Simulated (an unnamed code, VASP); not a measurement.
# Cross-check of SnSe between VASP and the unnamed code

Wanted: the spread between two codes on one cell, functional and k mesh. The structure shown is the end of the unnamed-code relaxation below.

Calculated with the unnamed code; plane waves, with VASP 6.6.1 beside it; PBE with D3(BJ).

## (1) Set-up

The structure is orthorhombic, space group Pnma (No. 62). Conventional cell: a = 11.196 Å, b = 4.114 Å, c = 4.176 Å, α = 90.00°, β = 90.00°, γ = 90.00°. Nearest to Sn lie 6 Se at 2.72 to 3.41 Å and 2 Sn at 3.36 Å. Nearest to Se lie 6 Sn at 2.72 to 3.41 Å. Farther neighbours and most contacts between anions are not listed.

## (2) the unnamed code: relaxation, PBE with D3(BJ)

The unnamed code runs on its PAW soft_1 files.

This run makes the geometry at which the two programs are then compared.

input.yaml reads:

```yaml
crystal:
  lattice:
    - [11.5118430435, 0.0, 0.0]
    - [0.0, 4.1732449005, 0.0]
    - [0.0, 0.0, 4.3714608798]
  atoms:
    - { symbol: Sn, position: [0.1185930099, 0.25, 0.092559792] }
    - { symbol: Sn, position: [0.3814069901, 0.75, 0.592559792] }
    - { symbol: Sn, position: [0.6185930099, 0.25, 0.407440208] }
    - { symbol: Sn, position: [0.8814069901, 0.75, 0.907440208] }
    - { symbol: Se, position: [0.8572655259, 0.25, 0.477382392] }
    - { symbol: Se, position: [0.6427344741, 0.75, 0.977382392] }
    - { symbol: Se, position: [0.3572655259, 0.25, 0.022617608] }
    - { symbol: Se, position: [0.1427344741, 0.75, 0.522617608] }
kpoints:
  mp_grid: { grid: [3, 7, 6] }
scf:
  occupations: { method: fermi_dirac, width: 0.02 }
hamiltonian:
  xc: pbe
  pseudopotentials: { kind: paw, paw: { folder: soft_1 } }
  dispersion: d3bj
basis:
  ecutwfc: 600
output:
  forces: true
  stress: true
relax:
  f_tol: 0.005
  max_steps: 70
  cell: { stress_tol: 0.02, p_target: 4 }
```

Started as:

```console
$ dft run input.yaml --threads 4 --pin off --max-ram 10240MiB --backend cpu --events-out ev --progress --plain --runs-dir out
```

Numbers of over 12 decimals in the logs are rounded to 6 here.

Log:

```text
Engine: dft, aarch64-unknown-linux-gnu
Pseudopotentials: kind: paw
Pseudopotential: Sn, paw, valence charge 14, recommended cutoff 420 eV (normal), soft_1/Sn.paw
Pseudopotential: Se, paw, valence charge 16, recommended cutoff 420 eV (normal), soft_1/Se.paw
Functional definition: PBE
  parameter kappa = 0.804
  parameter beta = 0.066725
  exchange = pbe_x(kappa = kappa, mu = beta*pi^2/3)
  correlation = pbe_c(beta = beta)
Crystal: 8 atoms, lattice volume = 210.013 Å³
Basis set: ecut = 600 eV, 6997 PW (Γ), exchange–correlation on 192×72×72 points (8 copies of the dense FFT grid, shifted against one another)
Bands: 72, of which v1, the nominal top of the filled ones, is band 60 counted from 1 (59 counted from 0)
Symmetry: 8 space group operations
Space group: Pnma (ITA 62), of the structure as read, at distance tolerance 5.9e-5 Å
k-points: 32 of 126
Non-local potential: Sn, projectors of the file, l = 0: 2, l = 1: 2, l = 2: 2, l = 3: 1
Non-local potential: Se, projectors of the file, l = 0: 2, l = 1: 2, l = 2: 3, l = 3: 1
PAW form: soft (Blöchl's): semilocal exchange-correlation on the pseudo side does not see the compensation charge
PAW one-centre angular grid: Sn, 590 points (default); XC on 64 Gauss nodes
PAW one-centre angular grid: Se, 590 points (default); XC on 64 Gauss nodes
Initial density: superposition of atomic densities (chi_scale 0.1, normalization cell, long waves kept (reshape's long-wave potential 0.02 eV rms))
Initial wavefunctions: pseudopotential atomic-orbital guess
Functional: x = pbe(κ = 0.804, μ = 0.219515), c = pbe(β = 0.066725)
SCF iter   1: F=—  HF=-45980.590641 eV  |F-HF|=—  |Δ(HF+E_count)|=         —  Δρ=2.93e-2  dr2=2.36e0  ethr=3.10e-3  ⟨swp⟩=6.3  Hψ=8584  notcnv=0  defer=1
preconditioner: auto → Resta (q_TF=auto, 2.485 Å⁻¹)  ε∞=2.8  [insulator: Δε(μ)=0.275 eV  Ē_g=17.169 eV  σ=0.020 eV  W_gap=1.00  n_scr=56 (ndim 8)  ℏωp=22.9 eV  f_vac=0.000  D(μ)=0.00/eV (n_scr^D=0)  ε∞_Penn≈2.8]
SCF iter   2: F=—  HF=-45979.986181 eV  |F-HF|=—  |Δ(HF+E_count)|=   6.04e-1  Δρ=1.38e-2  dr2=4.26e-1  ethr=1.97e-3  ⟨swp⟩=3.9  Hψ=4235  notcnv=0  defer=174
SCF iter   3: F=—  HF=-45979.870104 eV  |F-HF|=—  |Δ(HF+E_count)|=   1.16e-1  Δρ=3.10e-3  dr2=1.71e-2  ethr=3.55e-4  ⟨swp⟩=3.8  Hψ=4358  notcnv=0  defer=174
SCF iter   4: F=—  HF=-45979.871221 eV  |F-HF|=—  |Δ(HF+E_count)|=   1.12e-3  Δρ=7.63e-4  dr2=2.07e-3  ethr=1.43e-5  ⟨swp⟩=2.0  Hψ=4260  notcnv=0  defer=174
SCF iter   5: F=—  HF=-45979.871460 eV  |F-HF|=—  |Δ(HF+E_count)|=   2.40e-4  Δρ=2.64e-4  dr2=1.88e-4  ethr=1.73e-6  ⟨swp⟩=2.0  Hψ=4050  notcnv=0  defer=174
SCF iter   6: F=—  HF=-45979.871517 eV  |F-HF|=—  |Δ(HF+E_count)|=   5.66e-5  Δρ=6.52e-5  dr2=8.74e-6  ethr=1.56e-7  ⟨swp⟩=2.0  Hψ=4050  notcnv=0  defer=174
SCF iter   7: F=—  HF=-45979.871573 eV  |F-HF|=—  |Δ(HF+E_count)|=   5.59e-5  Δρ=1.55e-5  dr2=5.05e-7  ethr=7.29e-9  ⟨swp⟩=3.0  Hψ=3584  notcnv=0  defer=174
SCF iter   8: F=-45979.871573 eV  HF=-45979.871573 eV  |F-HF|=2.74e-8  |Δ(HF+E_count)|=   8.59e-7  Δρ=3.32e-6  dr2=2.64e-8  ethr=8.33e-11  ⟨swp⟩=5.1  Hψ=8684  notcnv=0
SCF 1 converged in 8 iterations: F = -45979.871573 eV  dr2 = 2.64e-8
  greatest PAW one-centre occupation: 1.000 electrons in one spin orbital (limit 2), on the Se atom at site 7 (counted from 0), in its partial waves of l = 2
relax step   1: F+E_penalty+E_count = -45979.87157341 eV  Δ(F+E_penalty+E_count) = +0.000e0 eV  max|allowed force component| = 1.863e-3 eV/Å  Δτ_max = 0.0000 Å  P = +0.006 GPa  Ω = 210.013 Å³  (8 SCF iters, dr2 threshold 1.00e-7 eV, accepted)
[...]
relax step   7: F+E_penalty+E_count = -45979.67124971 eV  Δ(F+E_penalty+E_count) = +6.999e-4 eV  max|allowed force component| = 3.089e-3 eV/Å  Δτ_max = 0.0071 Å  P = +4.015 GPa  Ω = 192.291 Å³  energy of the carried Pulay correction = +1.955e-4 eV  (6 SCF iters, dr2 threshold 6.04e-9 eV, accepted)
[...]
relax step   8: F+E_penalty+E_count = -45979.67251006 eV  Δ(F+E_penalty+E_count) = -1.260e-3 eV  max|allowed force component| = 6.539e-4 eV/Å  Δτ_max = 0.0022 Å  P = +3.997 GPa  Ω = 192.340 Å³  energy of the carried Pulay correction = +1.950e-4 eV  (6 SCF iters, dr2 threshold 1.87e-9 eV, accepted)
[...]
relax step   9: F+E_penalty+E_count = -45979.67232176 eV  Δ(F+E_penalty+E_count) = +1.883e-4 eV  max|allowed force component| = 6.758e-4 eV/Å  Δτ_max = 0.0000 Å  P = +3.997 GPa  Ω = 192.340 Å³  stress off target by 4.03e-3 GPa  SCF on the basis re-selected at this cell (its energy is not comparable with the rows above)  (9 SCF iters)
basis re-selected at this cell: Δ(F+E_penalty+E_count) = +1.883e-4 eV, ΔP = +0.000 GPa vs the last step (what re-selecting the basis moved, of the pressure what is left beyond the Pulay correction that the steps carried, after the strain that the cell walked since its last selection, with what the two solves' SCF thresholds leave and, on support functions, any second-order correction that the steps lacked; it is no measure of the basis error at this ecutwfc). The dense FFT grid was sized anew with the basis: this SCF ran on 90×36×36 points, the steps before it on 96×36×36, so part of this shift can come from that change (see relax.cell in the input reference). [rest of the remark cut]
SCF converged after 9 iterations
Free energy (F): -45979.672322 eV
Harris-Foulkes:  -45979.672322 eV  (|F-HF|=0.00e0)
Internal energy: -45979.672155 eV  (E = F + TS)
E sigma→0 (E₀):  -45979.672238 eV
Entropy (-TS):   -0.000167 eV (-0.021 meV/atom)
Fermi energy:    10.667067 eV
--- Per-component energies (eV) ---
  E_band       = -1728.783264
  E_kinetic    = 1116.708834
  E_local      = -13914.133533  (includes V_loc(G=0)·N_el)
  E_nonlocal   = -835.909631
  E_hartree    = 7316.209117
  E_xc         = -848.208014
  E_vxc        = -687.708884  (∫ρ·V_xc dr)
  E_paw        = -25993.807590  (= ΣΔE_a)
  E_vpaw       = -2040.158436  (= ΣTr[D̂ρ^β])
  E_aug_tail   = 0.000152  (compensation charges beyond the density's cutoff)
  E_ewald      = -12817.313312
  E_disp       = -3.218178  (pairwise vdW)
  E_smearing   = -0.000167  (= −TS)
  E_closure    = 0.000000  (closes the sum)
  Σ components = -45979.672322   (vs F -45979.672322, Δ=0.00e0)
--- Forces (eV/Å), atoms counted from 1 ---
  atom   1  Sn     0.00017821     0.00000000    -0.00009699
  atom   2  Sn    -0.00017821     0.00000000    -0.00009699
  atom   3  Sn     0.00017821     0.00000000     0.00009699
  atom   4  Sn    -0.00017821     0.00000000     0.00009699
  atom   5  Se    -0.00020018     0.00000000    -0.00067579
  atom   6  Se     0.00020018     0.00000000    -0.00067579
  atom   7  Se    -0.00020018     0.00000000     0.00067579
  atom   8  Se     0.00020018     0.00000000     0.00067579
  max |Σ_I F_I| component: 2.17e-19 eV/Å
--- Stress (GPa, compression-positive) ---
        3.999114      -0.000000       0.000000
       -0.000000       3.997385      -0.000000
        0.000000      -0.000000       3.995968
  P = ⅓ Tr σ = 3.9975 GPa (39.975 kbar)
--- Relaxed structure (8 steps of the walk, 8 accepted, 1 SCFs on fresh bases) ---
  F+E_penalty+E_count = -45979.67232176 eV   max|allowed force component| = 6.758e-4 eV/Å   (the final SCF, on the basis selected at the relaxed cell)
  cell:  # Å, volume = 192.3404 Å³
    - [11.195924, 0, 0]
    - [0, 4.113666, -1.3654800911330146e-17]
    - [0, -1.4303360916629993e-17, 4.176203]
  atoms:
    - { symbol: Sn, position: [0.117493, 0.25, 0.049291] }
    - { symbol: Sn, position: [0.382507, 0.750000, 0.549291] }
    - { symbol: Sn, position: [0.617493, 0.25, 0.450709] }
    - { symbol: Sn, position: [0.882507, 0.750000, 0.950709] }
    - { symbol: Se, position: [0.860385, 0.25, 0.485995] }
    - { symbol: Se, position: [0.639615, 0.750000, 0.985995] }
    - { symbol: Se, position: [0.360385, 0.25, 0.014005] }
    - { symbol: Se, position: [0.139615, 0.750000, 0.514005] }
```

Together with a second run for the bands (not shown), it took 2.1 min on 4 threads of Arm Neoverse V1, shared host.

The column dr2 measures how far the density is from self-consistency, as an energy; F and HF (Harris–Foulkes) agree once it is small.

## (3) VASP: single point, PBE with D3(BJ)

The same cell, functional, mesh and smearing now go to VASP, with its own data sets.

Lines of VASP's logs that name or quote its potential files are left out.

INCAR reads:

```
SYSTEM = SnSe
PREC = Accurate
ENCUT = 500
EDIFF = 1E-06
NELM = 120
ISMEAR = -1
SIGMA = 0.02
LREAL = .FALSE.
ALGO = Normal
GGA = PE
IVDW = 12
NBANDS = 49
LORBIT = 11
LWAVE = .FALSE.
LCHARG = .FALSE.
ISIF = 2
LASPH = .TRUE.
GGA_COMPAT = .FALSE.
EFERMI = MIDGAP
KPAR = 2
```

POSCAR reads:

```
SnSe
1.0
   11.1959240702      0.0000000000      0.0000000000
    0.0000000000      4.1136661859      0.0000000000
    0.0000000000      0.0000000000      4.1762029520
Sn Se
4 4
Direct
    0.1174929353      0.2500000000      0.0492905390
    0.3825070647      0.7500000000      0.5492905390
    0.6174929353      0.2500000000      0.4507094610
    0.8825070647      0.7500000000      0.9507094610
    0.8603847251      0.2500000000      0.4859949293
    0.6396152749      0.7500000000      0.9859949293
    0.3603847251      0.2500000000      0.0140050707
    0.1396152749      0.7500000000      0.5140050707
```

KPOINTS reads:

```
Automatic mesh
0
Gamma
3 7 6
0 0 0
```

The projector-augmented-wave data sets are Sn_d and Se (PBE family, release 64).

Started as:

```console
$ mpirun -np 2 vasp_std
```

Log:

```text
[banner, memory and clock lines left out]
running    2 mpi-ranks, on    1 nodes
 distrk:  each k-point on    1 cores,    2 groups
 distr:  one band on    1 cores,    1 groups

 POSCAR found type information on POSCAR SnSe
 POSCAR found :  2 types and       8 ions
 LDA part: xc-table for (Slater+PW92), standard interpolation
 POSCAR, INCAR and KPOINTS ok, starting setup
 FFT: planning ... GRIDC
 FFT: planning ... GRID_SOFT
 FFT: planning ... GRID
 WAVECAR not read
 entering main loop
       N       E                     dE             d eps       ncg     rms          rms(c)
DAV:   1     0.879072644538E+03    0.87907E+03   -0.36154E+04  3353   0.214E+03
DAV:   2     0.119421847065E+03   -0.75965E+03   -0.73642E+03  3144   0.615E+02
DAV:   3    -0.226613994323E+02   -0.14208E+03   -0.13452E+03  3687   0.206E+02
DAV:   4    -0.326174888774E+02   -0.99561E+01   -0.97507E+01  3736   0.550E+01
DAV:   5    -0.329537378124E+02   -0.33625E+00   -0.33506E+00  3621   0.107E+01    0.698E+00
DAV:   6    -0.323282321041E+02    0.62551E+00   -0.11363E+00  4316   0.563E+00    0.438E+00
DAV:   7    -0.323186671678E+02    0.95649E-02   -0.60448E-01  4224   0.292E+00    0.137E+00
DAV:   8    -0.323110900675E+02    0.75771E-02   -0.87201E-02  4100   0.182E+00    0.337E-01
DAV:   9    -0.323112233813E+02   -0.13331E-03   -0.98168E-03  4065   0.667E-01    0.970E-02
DAV:  10    -0.323111792393E+02    0.44142E-04   -0.82257E-04  4140   0.179E-01    0.502E-02
DAV:  11    -0.323112342009E+02   -0.54962E-04   -0.36292E-04  4154   0.100E-01    0.250E-02
DAV:  12    -0.323112128883E+02    0.21313E-04   -0.58851E-05  4100   0.418E-02    0.898E-03
DAV:  13    -0.323112133309E+02   -0.44265E-06   -0.86479E-06  3067   0.102E-02
   1 F= -.35528532E+02 E0= -.35528430E+02  d E =-.203846E-03
```

Hardware: 2 MPI ranks of Intel Xeon Platinum 8375C at 2.90GHz (Ice Lake), shared host.

OUTCAR, selected parts (step 3):

```text
ion  position               nearest neighbor table
   1  0.117  0.250  0.049-   7 2.72   8 2.84   8 2.84   8 3.05   8 3.05   4 3.36   4 3.36
   2  0.383  0.750  0.549-   8 2.72   7 2.84   7 2.84   7 3.05   7 3.05   3 3.36   3 3.36
   3  0.617  0.250  0.451-   5 2.72   6 2.84   6 2.84   6 3.05   6 3.05   2 3.36   2 3.36
   4  0.883  0.750  0.951-   6 2.72   5 2.84   5 2.84   5 3.05   5 3.05   1 3.36   1 3.36
   5  0.860  0.250  0.486-   3 2.72   4 2.84   4 2.84   4 3.05   4 3.05
   6  0.640  0.750  0.986-   4 2.72   3 2.84   3 2.84   3 3.05   3 3.05
   7  0.360  0.250  0.014-   1 2.72   2 2.84   2 2.84   2 3.05   2 3.05
   8  0.140  0.750  0.514-   2 2.72   1 2.84   1 2.84   1 3.05   1 3.05

  LATTYP: Found a simple orthorhombic cell.
 ALAT       =     4.1136661859
 B/A-ratio  =     1.0152021976
 C/A-ratio  =     2.7216413691

 Subroutine GETGRP returns: Found  8 space group operations
 (whereof  2 operations were pure point group operations)

The static configuration has the point symmetry S_2 .
 The point group associated with its full space group is D_2h.

 Found     32 irreducible k-points:

   k-points           NKPTS =     32   k-points in BZ     NKDIM =     32   number of bands    NBANDS=     49

   dimension x,y,z NGX =    84 NGY =   30 NGZ =   30
   dimension x,y,z NGXF=   168 NGYF=   60 NGZF=   60

   ENCUT  =  500.0 eV  36.75 Ry    6.06 a.u.  20.41  7.50  7.61*2*pi/ulx,y,z

   NELECT =      80.0000    total number of electrons

 k-points in reciprocal lattice and weights: Automatic mesh
   0.00000000  0.00000000  0.00000000       0.008
   0.33333333  0.00000000  0.00000000       0.016
   0.00000000  0.14285714  0.00000000       0.016
   0.33333333  0.14285714  0.00000000       0.032
   0.00000000  0.28571429  0.00000000       0.016
   0.33333333  0.28571429  0.00000000       0.032
   0.00000000  0.42857143  0.00000000       0.016
   0.33333333  0.42857143  0.00000000       0.032
   0.00000000  0.00000000  0.16666667       0.016
[...]
0.00000000  0.42857143  0.50000000       0.016
   0.33333333  0.42857143  0.50000000       0.032

 average (electrostatic) potential at core
       1-100.3680       2-100.3680       3-100.3680       4-100.3680       5 -51.5991
       6 -51.5991       7 -51.5991       8 -51.5991

 E-fermi :   6.8883

 k-point     1 :       0.0000    0.0000    0.0000
  band No.  band energies     occupation
    ...
     36       4.6999      2.00000
     37       4.8447      2.00000
     38       5.1503      2.00000
     39       5.8655      2.00000
     40       5.9782      2.00000
     41       6.9397      0.14214
     42       9.9549      0.00000
     43      10.1019      0.00000
     44      10.1290      0.00000
     45      10.2707      0.00000
    ...

 k-point     2 :       0.3333    0.0000    0.0000
  band No.  band energies     occupation
    ...
     36       4.2602      2.00000
     37       4.5197      2.00000
     38       4.6739      2.00000
     39       5.9482      2.00000
     40       5.9834      2.00000
     41       8.4070      0.00000
     42       9.5570      0.00000
     43       9.6358      0.00000
     44      10.2178      0.00000
     45      10.4179      0.00000
    ...

 k-point     3 :       0.0000    0.1429    0.0000
  band No.  band energies     occupation
    ...
     36       4.7894      2.00000
     37       5.0114      2.00000
     38       5.6702      2.00000
     39       5.8652      2.00000
     40       5.8901      2.00000
     41       7.1528      0.00000
     42       8.8603      0.00000
     43       9.9384      0.00000
     44      10.0736      0.00000
     45      10.2089      0.00000
    ...

 Edisp (eV)   -3.21732

  Total       4.88584     4.85653     4.85826     0.00000     0.00000     0.00000
  in kB      40.69857    40.45439    40.46882     0.00000     0.00000     0.00000
  external pressure =       40.54 kB  Pullay stress =        0.00 kB

  energy-cutoff  :      500.00
  volume of cell :      192.34
      direct lattice vectors                 reciprocal lattice vectors
    11.195924070  0.000000000  0.000000000     0.089318219  0.000000000  0.000000000
     0.000000000  4.113666186  0.000000000     0.000000000  0.243092160  0.000000000
     0.000000000  0.000000000  4.176202952     0.000000000  0.000000000  0.239451964

 POSITION                                       TOTAL-FORCE (eV/Angst)
 -----------------------------------------------------------------------------------
      1.31544      1.02842      0.20585        -0.014807      0.000000     -0.006190
      4.28252      3.08525      2.29395         0.014807     -0.000000     -0.006190
      6.91340      1.02842      1.88225        -0.014807     -0.000000      0.006190
      9.88048      3.08525      3.97036         0.014807     -0.000000      0.006190
      9.63280      1.02842      2.02961         0.010905     -0.000000     -0.006650
      7.16108      3.08525      4.11771        -0.010905     -0.000000     -0.006650
      4.03484      1.02842      0.05849         0.010905      0.000000      0.006650
      1.56312      3.08525      2.14659        -0.010905      0.000000      0.006650
 -----------------------------------------------------------------------------------
    total drift:                               -0.000000     -0.000000     -0.000000

  FREE ENERGIE OF THE ION-ELECTRON SYSTEM (eV)
  ---------------------------------------------------
  free  energy   TOTEN  =       -35.5285321522 eV

  energy  without entropy=      -35.5283283058  energy(sigma->0) =      -35.52843023

 total charge
# of ion       s       p       d       tot
------------------------------------------
    1        1.349   0.771  10.012  12.131
    2        1.349   0.771  10.012  12.131
    3        1.349   0.771  10.012  12.131
    4        1.349   0.771  10.012  12.131
    5        1.476   2.340   0.032   3.848
    6        1.476   2.340   0.032   3.848
    7        1.476   2.340   0.032   3.848
    8        1.476   2.340   0.032   3.848
--------------------------------------------------
tot         11.299  12.441  40.175  63.915

[... 3 further parts left out ...]
```

The run ends at a pressure of 4.05 GPa, with forces up to 0.016 eV/Å.

## (4) Differences

Known differences besides the potentials themselves: the data sets hold 120 valence electrons in the unnamed code (on its PAW soft_1 files) and 80 in VASP; the cutoff is 600 eV in the unnamed code and 500 eV in VASP; the unnamed code's pressure holds a Pulay correction, VASP's none. Total energies have different zeros and are not compared.

Compared:

```csv
quantity,unnamed code,VASP,difference
pressure (GPa),4.00,4.05,-0.06
gap on the k mesh (eV),0.126,0.116,+0.010
```

The largest component of a force difference here is 15 meV/Å. A gap on the mesh is an upper bound, since the band edges may lie between its points.

## (5) Summary of results

| Item | Value |
| --- | --- |
| difference in gap on the k mesh (single point, PBE with D3(BJ)) | 0.010 eV |
| r.m.s. force difference (single point, PBE with D3(BJ)) | 8.4 meV/Å |

What this shows: The r.m.s. force difference is 8.4 meV/Å (single point, PBE with D3(BJ)), within the 12 meV/Å picked in this series as the mark of a large difference. The data sets hold unlike numbers of valence electrons (120 in the unnamed code and 80 in VASP), so part of the differences may come from the potentials. How closely two codes agree says nothing of how well the functional describes the real material.

[Lines on the potential files, build, host, timing and source positions are cut from VASP's logs without a mark.]

[Logs are printed without paths, hosts, clocks, repeated set-up lines and the standing remarks that a program may print on its own settings, such as how far it seeks lower states.]

[Hosts, paths, dates, database ids (printed as entryN), source tags and the programs' standing remarks are cut or masked in the printed files.]

[VASP runs that did not converge can be left out without a line of their own.]
